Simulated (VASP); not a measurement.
# TeO2 (P4_12_12) in VASP: notebook, part 2 of 2

VASP 6.6.1.

### Step 3. Phonons, LDA

This run uses another cell than the first one, of 14.62 Å³/atom, 1.068 times its volume.

Input file POSCAR:

```
TeO2
1.0
    4.7960000000      0.0000000000      0.0000000000
    0.0000000000      4.7960000000      0.0000000000
    0.0000000000      0.0000000000      7.6260000000
  Te              O
     4     8
Direct
     0.0227605493001232    0.0227605493001232    0.0000000000000000
     0.4772394506998768    0.5227605493001233    0.2500000000000000
     0.9772394506998767    0.9772394506998767    0.5000000000000000
     0.5227605493001233    0.4772394506998768    0.7500000000000000
     0.1394864723775711    0.2549835677297119    0.1888371915808583
     0.2450164322702881    0.6394864723775708    0.4388371915808583
     0.8605135276224292    0.7450164322702882    0.6888371915808582
     0.7549835677297118    0.3605135276224288    0.9388371915808582
     0.6394864723775708    0.2450164322702881    0.5611628084191418
     0.7450164322702881    0.8605135276224292    0.3111628084191417
     0.3605135276224288    0.7549835677297118    0.0611628084191417
     0.2549835677297119    0.1394864723775711    0.8111628084191418
```

Input file INCAR.step1:

```
  PREC = Accurate
  ENCUT = 600
  EDIFF = 1E-8
  ISMEAR = -1
  SIGMA = 0.05
  LREAL = False
  LASPH = True
  NELM = 60
  ALGO = Normal
  ISIF = 3
  LWAVE = False
  LCHARG = False
  GGA = CA
  KPAR = 8
  IBRION = 2
  NSW = 40
  EDIFFG = -0.002
```

Input file INCAR.step2:

```
  PREC = Accurate
  ENCUT = 600
  EDIFF = 1E-8
  ISMEAR = -1
  SIGMA = 0.05
  LREAL = False
  LASPH = True
  NELM = 60
  ALGO = Normal
  ISIF = 2
  LWAVE = False
  LCHARG = False
  GGA = CA
  KPAR = 8
  IBRION = 8
  NSW = 1
  LEPSILON = True
```

Input file KPOINTS:

```
Automatic mesh
0
Gamma
  6 6 4
```

Potentials or basis: VASP PAW LDA potentials, release 64 (Te, O).

Launch:

```bash
cat potpaw_LDA.64/Te/POTCAR potpaw_LDA.64/O/POTCAR > POTCAR
cp INCAR.step1 INCAR
mpirun -np 8 vasp_std > vasp.out
cp CONTCAR POSCAR
cp INCAR.step2 INCAR
mpirun -np 8 vasp_std > vasp.out
```

OUTCAR:

```text
PREC = Accurate
   ENCUT = 600
   EDIFF = 1E-8
   ISMEAR = -1
   LREAL = False
   LASPH = True
   NELM = 60
   ISIF = 2
   GGA = CA
   IBRION = 8
   NSW = 1
   LEPSILON = True

 ion  position               nearest neighbor table
   1  0.010  0.010  0.000-   5 1.91  12 1.91  11 2.11   8 2.11   7 2.66  10 2.66   3 3.68   3 3.68

   2  0.490  0.510  0.250-   6 1.91  11 1.91  10 2.11   5 2.11   8 2.66   9 2.66   4 3.68   4 3.68

   3  0.990  0.990  0.500-   7 1.91  10 1.91   9 2.11   6 2.11   5 2.66  12 2.66   1 3.68   1 3.68

[... 1587 lines left out ...]
  32 f  =    2.981291 THz    18.732006 2PiTHz   99.445173 cm-1    12.329624 meV
  33 f  =    1.950538 THz    12.255594 2PiTHz   65.062954 cm-1     8.066775 meV
  34 f/i=    0.002800 THz     0.017591 2PiTHz    0.093386 cm-1     0.011578 meV
  35 f/i=    0.005473 THz     0.034388 2PiTHz    0.182561 cm-1     0.022635 meV
  36 f/i=    0.005473 THz     0.034388 2PiTHz    0.182561 cm-1     0.022635 meV

 MACROSCOPIC STATIC DIELECTRIC TENSOR IONIC CONTRIBUTION
 ------------------------------------------------------
          20.340084    -0.000000    -0.000000
           0.000000    20.340084     0.000000
           0.000000     0.000000    21.081155
 ------------------------------------------------------

 ELASTIC MODULI CONTR FROM IONIC RELAXATION (kBar)
 Direction    XX          YY          ZZ          XY          YZ          ZX
 --------------------------------------------------------------------------------
 XX       -1194.1923   -706.9666   -967.1407      0.0000     -0.0000     -0.0000
 YY        -706.9666  -1194.1923   -967.1407      0.0000      0.0000     -0.0000
 ZZ        -967.1407   -967.1407  -1917.1115      0.0000      0.0000     -0.0000
 XY          -0.0000      0.0000      0.0000   -461.6162     -0.0000      0.0000
 YZ          -0.0000      0.0000      0.0000     -0.0000   -816.1885     -0.0000
 ZX           0.0000     -0.0000     -0.0000     -0.0000     -0.0000   -818.2816
 --------------------------------------------------------------------------------

 PIEZOELECTRIC TENSOR IONIC CONTR  for field in x, y, z        (C/m^2)
          XX          YY          ZZ          XY          YZ          ZX
  --------------------------------------------------------------------------------
  x    -0.00000     0.00000    -0.00000     0.00000     0.21580    -0.00000
  y     0.00000    -0.00000    -0.00000     0.00000    -0.00000    -0.18995
  z     0.00000     0.00000     0.00000    -0.04204    -0.00000     0.00000
```

OUTCAR.step1:

```text
PREC = Accurate
   ENCUT = 600
   EDIFF = 1E-8
   ISMEAR = -1
   LREAL = False
   LASPH = True
   NELM = 60
   ISIF = 3
[... 1588 lines left out ...]
  -------------------------------------------------------------------------------------
  Total        0.0020806      0.0020806      0.0069462      0.0000000      0.0000000      0.0000000
  in kB        0.0202986      0.0202986      0.0677676      0.0000000      0.0000000      0.0000000
  external PRESSURE =       0.0361216 kB  Pullay stress =       0.0000000 kB
[... 27 lines left out ...]
  FREE ENERGIE OF THE ION-ELECTRON SYSTEM (eV)
  ---------------------------------------------------
  free  energy   TOTEN  =       -73.8308788294 eV

  energy  without entropy=      -73.8308788293  energy(sigma->0) =      -73.83087883

 reached required accuracy - stopping structural energy minimisation
```

Run time: 60 min. Hardware: 8 MPI ranks of Intel Xeon Platinum 8488C (Sapphire Rapids), shared host; peak memory 1.4 GiB.

Results:

* Relaxed volume: 13.69 Å³/atom
* Relaxed cell: a = 4.725 Å, b = 4.725 Å, c = 7.355 Å, α = 90.00°, β = 90.00°, γ = 90.00°
* Space group after relaxing (to 0.05 Å): P4_12_12 (No. 92)
* Electronic dielectric tensor (diagonal): 5.96, 5.96, 6.90
* Born charges (mean of the diagonal): Te +5.37; O -2.68 e
* Highest phonon frequency at Γ, LO-TO splitting left out: 731 cm⁻¹

The path:
```
step  energy change (eV)  largest force (eV/Å)  pressure (GPa)  volume (Å³)
   1              0.0000                0.0114           -3.21       175.41
   2              0.0081                1.1164            3.97       168.08
   3             -0.0411                0.5129            0.06       171.85
   4             -0.0883                0.2800            0.15       169.15
   5             -0.0992                0.2496            0.36       166.99
   6             -0.1194                0.1659           -0.50       166.74
   7             -0.1233                0.1300           -1.06       166.57
   8             -0.1298                0.1708            0.70       164.58
   9             -0.1310                0.1029            0.18       165.14
  10             -0.1380                0.0650            0.10       164.59
  11             -0.1400                0.0546            0.04       164.10
  12             -0.1413                0.0448            0.00       164.10
  13             -0.1433                0.0402           -0.14       164.07
  14             -0.1434                0.0522           -0.17       164.07
  15             -0.1431                0.0586            0.51       163.66
  16             -0.1437                0.0293            0.12       163.89
  17             -0.1442                0.0227            0.07       164.00
  18             -0.1447                0.0158           -0.02       164.22
  19             -0.1447                0.0164           -0.04       164.27
  20             -0.1447                0.0072            0.01       164.19
  21             -0.1448                0.0031            0.00       164.22
  22             -0.1448                0.0031            0.00       164.21
  23             -0.1448                0.0038            0.03       164.20
  24             -0.1448                0.0023            0.02       164.20
  25             -0.1448                0.0009            0.00       164.22
```

Final structure:
```cif
data_structure
_symmetry_space_group_name_H-M 'P 1'
_symmetry_Int_Tables_number 1
_cell_length_a 4.7252
_cell_length_b 4.7252
_cell_length_c 7.3554
_cell_angle_alpha 90.000
_cell_angle_beta 90.000
_cell_angle_gamma 90.000
_cell_volume 164.22
loop_
_atom_site_label
_atom_site_type_symbol
_atom_site_fract_x
_atom_site_fract_y
_atom_site_fract_z
_atom_site_occupancy
Te1 Te 0.01013 0.01013 0.00000 1
Te2 Te 0.48987 0.51013 0.25000 1
Te3 Te 0.98987 0.98987 0.50000 1
Te4 Te 0.51013 0.48987 0.75000 1
O1 O 0.13938 0.24775 0.19380 1
O2 O 0.25225 0.63938 0.44380 1
O3 O 0.86062 0.75225 0.69380 1
O4 O 0.74775 0.36062 0.94380 1
O5 O 0.63938 0.25225 0.55620 1
O6 O 0.75225 0.86062 0.30620 1
O7 O 0.36062 0.74775 0.05620 1
O8 O 0.24775 0.13938 0.80620 1
```

Phonon frequencies in cm⁻¹ (negative: imaginary):
| q point | frequencies |
| --- | --- |
| (0.000, 0.000, 0.000) | 0 0 0 65 99 133 133 136 145 147 174 180 180 217 217 221 232 276 278 288 288 297 331 331 337 337 387 412 535 539 607 607 610 721 721 731 |

Electronic dielectric tensor:
```
5.96 0.00 0.00
0.00 5.96 0.00
0.00 0.00 6.90
```

Born effective charge tensors (e):
atom 1, Te
```
 5.11 -1.57  0.16
-1.57  5.11 -0.16
 0.60 -0.60  5.88
```
atom 2, Te
```
5.11 1.57 0.16
1.57 5.11 0.16
0.60 0.60 5.88
```
atom 3, Te
```
 5.11 -1.57 -0.16
-1.57  5.11  0.16
-0.60  0.60  5.88
```
atom 4, Te
```
 5.11  1.57 -0.16
 1.57  5.11 -0.16
-0.60 -0.60  5.88
```
atom 5, O
```
-2.44 -1.02 -0.39
-1.70 -2.67 -0.69
-1.11 -1.01 -2.94
```
atom 6, O
```
-2.67  1.70  0.69
 1.02 -2.44 -0.39
 1.01 -1.11 -2.94
```
atom 7, O
```
-2.44 -1.02  0.39
-1.70 -2.67  0.69
 1.11  1.01 -2.94
```
atom 8, O
```
-2.67  1.70 -0.69
 1.02 -2.44  0.39
-1.01  1.11 -2.94
```
atom 9, O
```
-2.44  1.02  0.39
 1.70 -2.67 -0.69
 1.11 -1.01 -2.94
```
atom 10, O
```
-2.67 -1.70 -0.69
-1.02 -2.44 -0.39
-1.01 -1.11 -2.94
```
atom 11, O
```
-2.44  1.02 -0.39
 1.70 -2.67  0.69
-1.11  1.01 -2.94
```
atom 12, O
```
-2.67 -1.70  0.69
-1.02 -2.44  0.39
 1.01  1.11 -2.94
```
